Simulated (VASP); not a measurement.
# Cs3Bi2Br9 (P-3m1) in VASP: single point with r2SCAN

Aim: the single point of Cs3Bi2Br9 with r2SCAN.

All numbers are computed with VASP 6.6.1; they aren't measurements. Logs are shortened: lines on timing, memory, paths and dates and some standing lists are left out, and cuts for length are marked.

**Measured values to compare with.**

“Pressure induced emergence of visible luminescence in Cs3Bi2Br9: Effect of structural distortion in optical behaviour”, 2020, arxiv:2009.01478 reports, for a powder of Cs3Bi2Br9 at 300 K: band gap 2.5 eV (optical).

How close the calculation comes is told below.

## Step 1: The cell of the first run

The structure is trigonal, space group P-3m1 (No. 164). The conventional cell has a = 7.972 Å, b = 7.972 Å, c = 9.867 Å, α = 90.00°, β = 90.00°, γ = 120.00°. Within 5.2 Å of Cs (site symmetry 3m) lie 12 Br at 3.96 to 4.01 Å and 5 Bi at 4.69 to 5.18 Å. Cs (site symmetry -3m) has 12 Br at 3.99 to 4.07 Å and 6 Bi at 4.98 Å within 5.2 Å. Bi (site symmetry 3m) has 6 Br at 2.71 to 2.98 Å within 3.6 Å. Within 4.1 Å of Br (site symmetry 2/m) lie 2 Bi at 2.98 Å and 8 Br at 3.99 to 4.06 Å and 4 Cs at 3.99 to 4.01 Å. Within 3.6 Å of Br (site symmetry m) lie 1 Bi at 2.71 Å.

## Step 2: Single point, r2SCAN

POSCAR reads:

```
Cs3Bi2Br9
1.0
    7.9720000000      0.0000000000      0.0000000000
   -3.9860000000      6.9039545200      0.0000000000
    0.0000000000      0.0000000000      9.8670000000
Cs Bi Br
3 2 9
Direct
    0.6666666700      0.3333333300      0.6669000000
    0.3333333300      0.6666666700      0.3331000000
    0.0000000000      0.0000000000      0.0000000000
    0.6666666700      0.3333333300      0.1918000000
    0.3333333300      0.6666666700      0.8082000000
    0.5000000000      0.5000000000      0.0000000000
    0.5000000000      0.0000000000      0.0000000000
    0.0000000000      0.5000000000      0.0000000000
    0.3353000000      0.1676500000      0.3394000000
    0.8323500000      0.1676500000      0.3394000000
    0.8323500000      0.6647000000      0.3394000000
    0.1676500000      0.3353000000      0.6606000000
    0.1676500000      0.8323500000      0.6606000000
    0.6647000000      0.8323500000      0.6606000000
```

INCAR.step1 reads:

```
ALGO = Normal
EDIFF = 1E-4
ENCUT = 520
GGA = PE
ISMEAR = 0
LASPH = T
LCHARG = F
LREAL = F
LWAVE = T
NBANDS = 73
NELM = 80
PREC = Accurate
SIGMA = 0.01
```

INCAR.step2 reads:

```
ALGO = Normal
EDIFF = 1E-7
ENCUT = 520
ISIF = 2
ISMEAR = 0
ISTART = 1
LASPH = T
LCHARG = F
LMIXTAU = T
LREAL = F
LWAVE = F
METAGGA = R2SCAN
NBANDS = 73
NELM = 80
PREC = Accurate
SIGMA = 0.01
```

KPOINTS reads:

```
k-points
0
Gamma
  3 3 2
```

Potentials or basis: VASP PAW PBE potentials, release 64 (Cs_sv, Bi_d, Br).

The run is started by

```console
> cat potpaw_PBE.64/Cs_sv/POTCAR potpaw_PBE.64/Bi_d/POTCAR potpaw_PBE.64/Br/POTCAR > POTCAR
> cp INCAR.step1 INCAR
> mpirun -np 1 vasp_std > vasp.out
> cp INCAR.step2 INCAR
> mpirun -np 1 vasp_std > vasp.out
```

OUTCAR:

```text
EDIFF = 1E-7
   ENCUT = 520
   ISIF = 2
   ISMEAR = 0
   ISTART = 1
   LASPH = T
   LREAL = F
   METAGGA = R2SCAN
   NELM = 80
   PREC = Accurate

 ion  position               nearest neighbor table
   1  0.667  0.333  0.667-
   2  0.333  0.667  0.333-
   3  0.000  0.000  0.000-
   4  0.667  0.333  0.192-  10 2.71   9 2.71  11 2.71   8 2.98   7 2.98   6 2.98
   5  0.333  0.667  0.808-  13 2.71  14 2.71  12 2.71   8 2.98   7 2.98   6 2.98
   6  0.500  0.500  0.000-   4 2.98   5 2.98
   7  0.500  0.000  0.000-   4 2.98   5 2.98
   8  0.000  0.500  0.000-   4 2.98   5 2.98
   9  0.335  0.168  0.339-   4 2.71
  10  0.832  0.168  0.339-   4 2.71
  11  0.832  0.665  0.339-   4 2.71
  12  0.168  0.335  0.661-   5 2.71
  13  0.168  0.832  0.661-   5 2.71
  14  0.665  0.832  0.661-   5 2.71

  LATTYP: Found a hexagonal cell.
 ALAT       =     7.9720000000
 C/A-ratio  =     1.2377069744

  Lattice vectors:

 A1 = (   7.9720000000,   0.0000000000,   0.0000000000)
 A2 = (  -3.9860000000,   6.9039545200,   0.0000000000)
 A3 = (   0.0000000000,   0.0000000000,   9.8670000000)

Analysis of symmetry for initial positions (statically):
=====================================================================
 Subroutine PRICEL returns:
 Original cell was already a primitive cell.

 Routine SETGRP: Setting up the symmetry group for a
 hexagonal supercell.

 Subroutine GETGRP returns: Found 12 space group operations
 (whereof 12 operations were pure point group operations)
 out of a pool of 24 trial point group operations.

The static configuration has the point symmetry D_3d.

Analysis of symmetry for dynamics (positions and initial velocities):
=====================================================================
 Subroutine PRICEL returns:
 Original cell was already a primitive cell.

 Routine SETGRP: Setting up the symmetry group for a
 hexagonal supercell.

 Subroutine GETGRP returns: Found 12 space group operations
 (whereof 12 operations were pure point group operations)
 out of a pool of 24 trial point group operations.

The dynamic configuration has the point symmetry D_3d.

 Subroutine INISYM returns: Found 12 space group operations
[... 112 lines left out ...]
   PSTRESS=    0.0 pullay stress
   NELECT =     120.0000    total number of electrons
   NUPDOWN=      -1.0000    fix difference up-down
   EMIN   =  10.00;   EMAX   =-10.00  energy-range for DOS
   EFERMI =   0.00;   METHOD = LEGACY
   ISMEAR =     0;   SIGMA  =   0.01  broadening in eV -4-tet -1-fermi 0-gaus
   EFERMI_NEDOS =   21; number of points for ismear=-14 and -15
   IALGO  =     38    algorithm
   IMIX   =      4    mixing-type and parameters
     AMIX     =   0.40;   BMIX     =  1.00
     AMIX_MAG =   1.60;   BMIX_MAG =  1.00
  volume/ion in A,a.u.               =      38.79       261.77
  Fermi-wavevector in a.u.,A,eV,Ry     =   0.989734  1.870326 13.327904  0.979573
  Thomas-Fermi vector in A             =   2.121354
   LORBIT       =      0    0 simple, 1 ext, 2 COOP (PROOUT), +10 PAW based schemes
   METAGGA = R2SCAN    functional components
   LHFCALC =     F    Hartree Fock is set to
   AEXX    =    0.0000 exact exchange contribution
   IVDW    =     0    specifies the selected vdW correction
   LEPSILON=     F    determine dielectric tensor
   LRPA    =     F    only Hartree local field effects (RPA)
 non-spin polarized calculation
 Gauss-broadening in eV      SIGMA  =   0.01
  energy-cutoff  :      520.00
  volume of cell :      543.06
 maximum number of plane-waves:     14683
 NGX is ok and might be reduce to    60
   NGX = 29   NGY = 29   NGZ = 37

 number of electron     120.0000007 magnetization

 Free energy of the ion-electron system (eV)
  ---------------------------------------------------
  ext. energy  EPLUGINS =         0.00000000
  ---------------------------------------------------
  free energy    TOTEN  =      -331.33344405 eV

  energy without entropy =     -331.33344405  energy(sigma->0) =     -331.33344405

 E-fermi :   0.1450     XC(G=0):  -8.2404

 val. band max:        0.0549211513   @ k =   0.0000   0.0000   0.0000
 cond. band min:       2.9483231203   @ k =   0.0000   0.0000   0.0000
 fundamental gap:      2.8934019690
 Fermi energy:         0.1449733836

 k-point     1 :       0.0000    0.0000    0.0000
  band No.  band energies     occupation
      1     -23.0697      2.00000
      2     -23.0697      2.00000
      3     -23.0668      2.00000
      4     -23.0668      2.00000
      5     -23.0149      2.00000
      6     -23.0149      2.00000
[... 439 lines left out ...]
     71       7.0061      0.00000
     72       7.1251      0.00000
 [bands above 72 left out]

------------------------ aborting loop because EDIFF is reached ----------------------------------------

  FORCE on cell =-STRESS in cart. coord.  units (eV):
  Direction    XX          YY          ZZ          XY          YZ          ZX
  --------------------------------------------------------------------------------------
  -------------------------------------------------------------------------------------
  Total        2.2541135      2.2541135      1.9201561      0.0000000      0.0000000      0.0000000
  in kB        6.6502202      6.6502202      5.6649591      0.0000000      0.0000000      0.0000000
  external PRESSURE =       6.3217998 kB  Pullay stress =       0.0000000 kB

 VOLUME and BASIS-vectors are now :
 -----------------------------------------------------------------------------
  energy-cutoff  :      520.00
  volume of cell :      543.06
      direct lattice vectors                 reciprocal lattice vectors
     7.972000000  0.000000000  0.000000000     0.125439037  0.072422262  0.000000000
    -3.986000000  6.903954520  0.000000000     0.000000000  0.144844523  0.000000000
     0.000000000  0.000000000  9.867000000     0.000000000  0.000000000  0.101347927

 POSITION                                       TOTAL-FORCE (eV/Angst)
 -----------------------------------------------------------------------------------
      3.98600      2.30132      6.58030         0.000000      0.000000     -0.012067
     -0.00000      4.60264      3.28670         0.000000      0.000000      0.012067
      0.00000      0.00000      0.00000        -0.000000      0.000000      0.000000
      3.98600      2.30132      1.89249        -0.000000      0.000000     -0.225166
     -0.00000      4.60264      7.97451         0.000000      0.000000      0.225166
      1.99300      3.45198      0.00000        -0.000000      0.000000      0.000000
      3.98600      0.00000      0.00000         0.000000      0.000000      0.000000
     -1.99300      3.45198      0.00000         0.000000      0.000000      0.000000
      2.00476      1.15745      3.34886        -0.162338     -0.093726      0.096536
      5.96724      1.15745      3.34886         0.162338     -0.093726      0.096536
      3.98600      4.58906      3.34886        -0.000000      0.187452      0.096536
      0.00000      2.31490      6.51814         0.000000     -0.187452     -0.096536
     -1.98124      5.74651      6.51814        -0.162338      0.093726     -0.096536
      1.98124      5.74651      6.51814         0.162338      0.093726     -0.096536
 -----------------------------------------------------------------------------------
    total drift:                                0.000000      0.000000      0.000000

  FREE ENERGIE OF THE ION-ELECTRON SYSTEM (eV)
  ---------------------------------------------------
  free  energy   TOTEN  =      -331.3334440548 eV

  energy  without entropy=     -331.3334440548  energy(sigma->0) =     -331.33344405
```

OUTCAR.step1:

```text
EDIFF = 1E-4
   ENCUT = 520
   GGA = PE
   ISMEAR = 0
[... 700 lines left out ...]
      3.98600      4.58906      3.34886        -0.000000      0.284828      0.158382
      0.00000      2.31490      6.51814        -0.000000     -0.284828     -0.158382
     -1.98124      5.74651      6.51814        -0.246668      0.142414     -0.158382
      1.98124      5.74651      6.51814         0.246668      0.142414     -0.158382
 -----------------------------------------------------------------------------------
    total drift:                                0.000000      0.000000      0.000000

  FREE ENERGIE OF THE ION-ELECTRON SYSTEM (eV)
  ---------------------------------------------------
  free  energy   TOTEN  =       -42.7457839659 eV

  energy  without entropy=      -42.7457839659  energy(sigma->0) =      -42.74578397
```

OSZICAR.step1:

```text
N       E                     dE             d eps       ncg     rms          rms(c)
DAV:   1     0.107244746528E+04    0.10724E+04   -0.51550E+04   884   0.145E+03
DAV:   2     0.899390888984E+02   -0.98251E+03   -0.95629E+03  1106   0.309E+02
DAV:   3    -0.396649050863E+02   -0.12960E+03   -0.12893E+03  1048   0.136E+02
DAV:   4    -0.445338046862E+02   -0.48689E+01   -0.48493E+01  1056   0.331E+01
DAV:   5    -0.447019484899E+02   -0.16814E+00   -0.16804E+00  1152   0.548E+00    0.803E+00
DAV:   6    -0.428337942045E+02    0.18682E+01   -0.28799E+00  1213   0.711E+00    0.546E+00
DAV:   7    -0.427290878485E+02    0.10471E+00   -0.12952E+00  1112   0.331E+00    0.214E+00
DAV:   8    -0.427397533043E+02   -0.10665E-01   -0.13276E-01  1103   0.167E+00    0.619E-01
DAV:   9    -0.427441001633E+02   -0.43469E-02   -0.22211E-02  1136   0.606E-01    0.185E-01
DAV:  10    -0.427451999780E+02   -0.10998E-02   -0.20994E-03  1047   0.167E-01    0.999E-02
DAV:  11    -0.427457774185E+02   -0.57744E-03   -0.81078E-04   984   0.996E-02    0.329E-02
DAV:  12    -0.427457839659E+02   -0.65475E-05   -0.97334E-05   679   0.458E-02
   1 F= -.42745784E+02 E0= -.42745784E+02  d E =-.485407E-67
```

Wall time 51 min (1 thread of Intel Xeon 8259CL, shared host); peak memory 0.82 GiB.

What came out:

```
Free energy            : -331.3334 eV
Pressure               : 0.6 GPa
Largest force          : 0.225 eV/Å
Band gap on the k mesh : 2.89 eV
```

Forces on the atoms (eV/Å):
```
Cs   0.000  0.000 -0.012
Cs   0.000  0.000  0.012
Cs   0.000  0.000  0.000
Bi   0.000  0.000 -0.225
Bi   0.000  0.000  0.225
Br   0.000  0.000  0.000
Br   0.000  0.000  0.000
Br   0.000  0.000  0.000
Br  -0.162 -0.094  0.097
Br   0.162 -0.094  0.097
Br   0.000  0.187  0.097
Br   0.000 -0.187 -0.097
Br  -0.162  0.094 -0.097
Br   0.162  0.094 -0.097
```

Levels at points of the mesh, in eV from the valence-band top:
| k point | band 56 | band 57 | band 58 | band 59 | band 60 | band 61 | band 62 | band 63 | band 64 | band 65 |
| --- | --- | --- | --- | --- | --- | --- | --- | --- | --- | --- |
| (0.00, 0.00, 0.00) | -0.83 | -0.83 | -0.83 | -0.78 | 0.00 | 2.89 | 3.59 | 3.59 | 4.78 | 4.80 |
| (0.00, 0.00, 0.50) | -0.94 | -0.65 | -0.65 | -0.64 | -0.51 | 3.12 | 3.12 | 3.15 | 4.68 | 5.27 |

Caveat: the PAW data sets were made with another functional, which shifts forces and pressure a little; spin-orbit coupling is left out, which moves the levels of the heavy elements.

## Step 3: How close it comes

Step 2. Against the measured gap of Cs3Bi2Br9, 2.5 eV (optical; 300 K; powder; “Pressure induced emergence of visible luminescence in Cs3Bi2Br9: Effect of structural distortion in optical behaviour”, 2020, arxiv:2009.01478), the calculated 2.89 eV is off by +0.39 eV. 2 values of this kind are on record (2.5 to 2.6 eV); this one was drawn at random among those near their median. Spin-orbit coupling on Bi, Br, Cs is left out. The value is that of r2SCAN on a finite k mesh, which can miss the band edges, without temperature or zero-point motion.
